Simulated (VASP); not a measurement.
# SnAs (Fm-3m) in VASP: single point with PBEsol

Aim: the single point of SnAs with PBEsol.

Everything below comes from runs of VASP 6.6.1. Logs are shortened: lines on timing, memory, paths and dates and some standing lists are left out, and cuts for length are marked.

## 1. The cell of the first run

Symmetry: Fm-3m, No. 225, cubic system. Conventional cell: a = 5.712 Å, b = 5.712 Å, c = 5.712 Å, α = 90.00°, β = 90.00°, γ = 90.00°. Within 3.8 Å of Sn (site symmetry m-3m) lie 6 As at 2.86 Å. Within 3.8 Å of As (site symmetry m-3m) lie 6 Sn at 2.86 Å.

## 2. Single point, PBEsol

File INCAR:

```
SYSTEM = SnAs
PREC = Accurate ; ENCUT = 500
EDIFF = 1E-6 ; ISMEAR = 0
SIGMA = 0.1 ; LREAL = .FALSE.
LASPH = .TRUE. ; NELM = 120
ALGO = Normal ; ISIF = 2
LWAVE = .FALSE. ; LCHARG = .TRUE.
GGA = PS ; LELF = .TRUE.
LVHAR = .TRUE. ; NBANDS = 16
GGA_COMPAT = .FALSE.
```

File KPOINTS:

```
regular mesh
0
G
  12 12 12
  0 0 0
```

File POSCAR:

```
SnAs
1.0
    0.0000000000      2.8559849876      2.8559849876
    2.8559849876      0.0000000000      2.8559849876
    2.8559849876      2.8559849876      0.0000000000
Sn As
1 1
Direct
    0.0000000000      0.0000000000      0.0000000000
    0.5000000000      0.5000000000      0.5000000000
```

Potentials or basis: VASP PAW PBE potentials, release 64 (Sn_d, As).

Launch:

```bash
$ cat potpaw_PBE.64/Sn_d/POTCAR potpaw_PBE.64/As/POTCAR > POTCAR
$ mpirun -np 1 vasp_std > vasp.out
```

OUTCAR:

```text
SYSTEM = SnAs
   PREC = Accurate
   ENCUT = 500
   EDIFF = 1E-6
   ISMEAR = 0
   LREAL = .FALSE.
   LASPH = .TRUE.
   NELM = 120
   ISIF = 2
   GGA = PS

 ion  position               nearest neighbor table
   1  0.000  0.000  0.000-   2 2.86   2 2.86   2 2.86   2 2.86   2 2.86   2 2.86
   2  0.500  0.500  0.500-   1 2.86   1 2.86   1 2.86   1 2.86   1 2.86   1 2.86

  LATTYP: Found a face centered cubic cell.
 ALAT       =     5.7119699752

  Lattice vectors:

 A1 = (   0.0000000000,   2.8559849876,   2.8559849876)
 A2 = (   2.8559849876,   0.0000000000,   2.8559849876)
 A3 = (   2.8559849876,   2.8559849876,   0.0000000000)

Analysis of symmetry for initial positions (statically):
=====================================================================
 Subroutine PRICEL returns:
 Original cell was already a primitive cell.

 Routine SETGRP: Setting up the symmetry group for a
 face centered cubic supercell.

 Subroutine GETGRP returns: Found 48 space group operations
 (whereof 48 operations were pure point group operations)
 out of a pool of 48 trial point group operations.

The static configuration has the point symmetry O_h .

Analysis of symmetry for dynamics (positions and initial velocities):
=====================================================================
 Subroutine PRICEL returns:
 Original cell was already a primitive cell.

 Routine SETGRP: Setting up the symmetry group for a
 face centered cubic supercell.

 Subroutine GETGRP returns: Found 48 space group operations
 (whereof 48 operations were pure point group operations)
 out of a pool of 48 trial point group operations.

The dynamic configuration has the point symmetry O_h .

 Subroutine INISYM returns: Found 48 space group operations
 (whereof 48 operations are pure point group operations),
 and found     1 'primitive' translations

----------------------------------------------------------------------------------------

                                     Primitive cell

  volume of cell :      46.5905

  direct lattice vectors                    reciprocal lattice vectors
     0.000000000  2.855984988  2.855984988    -0.175070948  0.175070948  0.175070948
     2.855984988  0.000000000  2.855984988     0.175070948 -0.175070948  0.175070948
     2.855984988  2.855984988  0.000000000     0.175070948  0.175070948 -0.175070948

  length of vectors
     4.038972703  4.038972703  4.038972703     0.303231777  0.303231777  0.303231777

  position of ions in fractional coordinates (direct lattice)
     0.000000000  0.000000000  0.000000000
     0.500000000  0.500000000  0.500000000

  ion indices of the primitive-cell ions
   primitive index   ion index
                 1           1
                 2           2

----------------------------------------------------------------------------------------

 KPOINTS: regular mesh

Automatic generation of k-mesh.
 Grid dimensions read from file:
 generate k-points for:   12   12   12

 Generating k-lattice:

  Cartesian coordinates                     Fractional coordinates (reciprocal lattice)
    -0.014589246  0.014589246  0.014589246     0.083333333  0.000000000  0.000000000
     0.014589246 -0.014589246  0.014589246     0.000000000  0.083333333  0.000000000
     0.014589246  0.014589246 -0.014589246     0.000000000  0.000000000  0.083333333

  Length of vectors
     0.025269315  0.025269315  0.025269315

  Shift w.r.t. Gamma in fractional coordinates (k-lattice)
     0.000000000  0.000000000  0.000000000

 Subroutine IBZKPT returns following result:
 ===========================================

 Found     72 irreducible k-points:

 Following reciprocal coordinates:
            Coordinates               Weight
  0.000000  0.000000  0.000000      1.000000
  0.083333  0.000000  0.000000      8.000000
  0.166667  0.000000  0.000000      8.000000
  0.250000  0.000000  0.000000      8.000000
  0.333333  0.000000  0.000000      8.000000
  0.416667  0.000000  0.000000      8.000000
[... 16 lines left out ...]
  0.500000  0.166667  0.000000     24.000000
 -0.416667  0.166667  0.000000     24.000000
 [... further k-points ...]
   k-points           NKPTS =     72   k-points in BZ     NKDIM =     72   number of bands    NBANDS=     16
   number of dos      NEDOS =    301   number of ions     NIONS =      2
   total plane-waves  NPLWV =  27000
   dimension x,y,z NGX =    30 NGY =   30 NGZ =   30
   dimension x,y,z NGXF=    60 NGYF=   60 NGZF=   60
   ions per type =               1   1
   NGX,Y,Z   is equivalent  to a cutoff of  12.35, 12.35, 12.35 a.u.
   NGXF,Y,Z  is equivalent  to a cutoff of  24.70, 24.70, 24.70 a.u.
 SYSTEM =  SnAs
   PREC   = accura    normal or accurate (medium, high low for compatibility)
   ISTART =      0    job   : 0-new  1-cont  2-samecut
   ICHARG =      2    charge: 1-file 2-atom 10-const
   ISPIN  =      1    spin polarized calculation?
   LNONCOLLINEAR =      F non collinear calculations
   LSORBIT =      F    spin-orbit coupling
   LASPH  =      T    aspherical Exc in radial PAW
   ENCUT  =  500.0 eV  36.75 Ry    6.06 a.u.   7.36  7.36  7.36*2*pi/ulx,y,z
   NELM   =    120;   NELMIN=  2; NELMDL= -5     # of ELM steps
   EDIFF  = 0.1E-05   stopping-criterion for ELM
   LREAL  =      F    real-space projection
   EDIFFG = 0.1E-04   stopping-criterion for IOM
   NSW    =      0    number of steps for IOM
   IBRION =     -1    ionic relax: 0-MD 1-quasi-New 2-CG
   NFREE  =      0    steps in history (QN), initial steepest desc. (CG)
   ISIF   =      2    stress and relaxation
   ISYM   =      2    0-nonsym 1-usesym 2-fastsym
   POTIM  = 0.5000    time-step for ionic-motion
   TEBEG  =    0.0;   TEEND  =   0.0 temperature during run
   PSTRESS=    0.0 pullay stress
   NELECT =      19.0000    total number of electrons
   NUPDOWN=      -1.0000    fix difference up-down
   EMIN   =  10.00;   EMAX   =-10.00  energy-range for DOS
   EFERMI =   0.00;   METHOD = LEGACY
   ISMEAR =     0;   SIGMA  =   0.10  broadening in eV -4-tet -1-fermi 0-gaus
   EFERMI_NEDOS =   21; number of points for ismear=-14 and -15
   IALGO  =     38    algorithm
   IMIX   =      4    mixing-type and parameters
     AMIX     =   0.40;   BMIX     =  1.00
     AMIX_MAG =   1.60;   BMIX_MAG =  1.00
  volume/ion in A,a.u.               =      23.30       157.20
  Fermi-wavevector in a.u.,A,eV,Ry     =   1.214023  2.294170 20.052959  1.473851
  Thomas-Fermi vector in A             =   2.349456
   LORBIT       =      0    0 simple, 1 ext, 2 COOP (PROOUT), +10 PAW based schemes
   GGA     = PS    functional components
   LHFCALC =     F    Hartree Fock is set to
   AEXX    =    0.0000 exact exchange contribution
   IVDW    =     0    specifies the selected vdW correction
   LEPSILON=     F    determine dielectric tensor
   LRPA    =     F    only Hartree local field effects (RPA)
 non-spin polarized calculation
 Gauss-broadening in eV      SIGMA  =   0.10
  energy-cutoff  :      500.00
  volume of cell :       46.59
 maximum number of plane-waves:      1243
 NGX is ok and might be reduce to    30
   NGX = 15   NGY = 15   NGZ = 15

 number of electron      18.9999991 magnetization

 Free energy of the ion-electron system (eV)
  ---------------------------------------------------
  ext. energy  EPLUGINS =         0.00000000
  ---------------------------------------------------
  free energy    TOTEN  =        -9.55154752 eV

  energy without entropy =       -9.54962394  energy(sigma->0) =       -9.55058573

 E-fermi :   7.0235     XC(G=0): -10.4914

 val. band max:        6.9848397625   @ k =  -0.4167   0.2500   0.0833
 cond. band min:       7.1186826325   @ k =   0.2500   0.1667   0.0000
 fundamental gap:      0.1338428700
 Fermi energy:         7.0234761393

 k-point     1 :       0.0000    0.0000    0.0000
  band No.  band energies     occupation
      1     -14.4740      2.00000
      2     -14.4740      2.00000
      3     -14.4627      2.00000
      4     -14.4627      2.00000
      5     -14.4627      2.00000
      6      -6.2498      2.00000
[... 8 lines left out ...]
     15      12.9839      0.00000
     16      12.9839      0.00000

 k-point     2 :       0.0833    0.0000    0.0000
  band No.  band energies     occupation
      1     -14.4747      2.00000
      2     -14.4747      2.00000
      3     -14.4624      2.00000
      4     -14.4614      2.00000
      5     -14.4614      2.00000
      6      -6.1658      2.00000
[... 8 lines left out ...]
     15      13.2018      0.00000
     16      13.2018      0.00000

 k-point     3 :       0.1667    0.0000    0.0000
  band No.  band energies     occupation
      1     -14.4772      2.00000
      2     -14.4772      2.00000
      3     -14.4618      2.00000
      4     -14.4575      2.00000
      5     -14.4575      2.00000
      6      -5.9167      2.00000
[... 8 lines left out ...]
     15      13.7265      0.00000
     16      13.7265      0.00000

 k-point     4 :       0.2500    0.0000    0.0000
  band No.  band energies     occupation
      1     -14.4810      2.00000
      2     -14.4810      2.00000
      3     -14.4609      2.00000
      4     -14.4516      2.00000
      5     -14.4516      2.00000
      6      -5.5136      2.00000
[... 8 lines left out ...]
     15      14.5435      0.00000
     16      14.5435      0.00000
[... 324 lines left out ...]
 k-point    22 :       0.4167    0.1667    0.0000
  band No.  band energies     occupation
      1     -14.4968      2.00000
      2     -14.4772      2.00000
      3     -14.4618      2.00000
      4     -14.4446      2.00000
      5     -14.4390      2.00000
      6      -4.5365      2.00000
[... 8 lines left out ...]
     15      17.4293      0.00000
     16      17.9034      0.00000

 k-point    23 :       0.5000    0.1667    0.0000
  band No.  band energies     occupation
      1     -14.4970      2.00000
      2     -14.4810      2.00000
      3     -14.4581      2.00000
      4     -14.4436      2.00000
      5     -14.4374      2.00000
      6      -4.0530      2.00000
[... 8 lines left out ...]
     15      17.6238      0.00000
     16      18.1218      0.00000

 k-point    24 :      -0.4167    0.1667    0.0000
  band No.  band energies     occupation
      1     -14.4946      2.00000
      2     -14.4837      2.00000
      3     -14.4558      2.00000
      4     -14.4434      2.00000
      5     -14.4391      2.00000
      6      -3.9581      2.00000
[... 8 lines left out ...]
     15      16.3823      0.00000
     16      16.7084      0.00000

 [... further k-points ...]

------------------------ aborting loop because EDIFF is reached ----------------------------------------

  FORCE on cell =-STRESS in cart. coord.  units (eV):
  Direction    XX          YY          ZZ          XY          YZ          ZX
  --------------------------------------------------------------------------------------
  -------------------------------------------------------------------------------------
  Total        0.0259424      0.0259424      0.0259424      0.0000000      0.0000000     -0.0000000
  in kB        0.8921190      0.8921190      0.8921190      0.0000000      0.0000000     -0.0000000
  external PRESSURE =       0.8921190 kB  Pullay stress =       0.0000000 kB

 VOLUME and BASIS-vectors are now :
 -----------------------------------------------------------------------------
  energy-cutoff  :      500.00
  volume of cell :       46.59
      direct lattice vectors                 reciprocal lattice vectors
     0.000000000  2.855984988  2.855984988    -0.175070948  0.175070948  0.175070948
     2.855984988  0.000000000  2.855984988     0.175070948 -0.175070948  0.175070948
     2.855984988  2.855984988  0.000000000     0.175070948  0.175070948 -0.175070948

 POSITION                                       TOTAL-FORCE (eV/Angst)
 -----------------------------------------------------------------------------------
      0.00000      0.00000      0.00000        -0.000000      0.000000      0.000000
      2.85598      2.85598      2.85598         0.000000     -0.000000     -0.000000
 -----------------------------------------------------------------------------------
    total drift:                               -0.000000      0.000000      0.000000

  FREE ENERGIE OF THE ION-ELECTRON SYSTEM (eV)
  ---------------------------------------------------
  free  energy   TOTEN  =        -9.5515475217 eV

  energy  without entropy=       -9.5496239379  energy(sigma->0) =       -9.55058573
```

Run time: 100 s. Hardware: 1 thread of Intel Xeon 8481C, shared host; peak memory 0.2 GiB.

Results:

| Quantity | Value |
| --- | --- |
| Free energy | -9.5515 eV |
| Pressure | 0.1 GPa |
| Band gap on the k mesh | zero (an odd number of electrons rules out a gap without spin polarisation) |

Caveat: the PAW data sets were made with another functional, which shifts forces and pressure a little; spin-orbit coupling is left out, which moves the levels of the heavy elements; an odd number of electrons without spin polarisation forces a metal; a magnetic or distorted state may lie lower.

The gap in the log of VASP goes by the Fermi energy; the results here count the filled bands.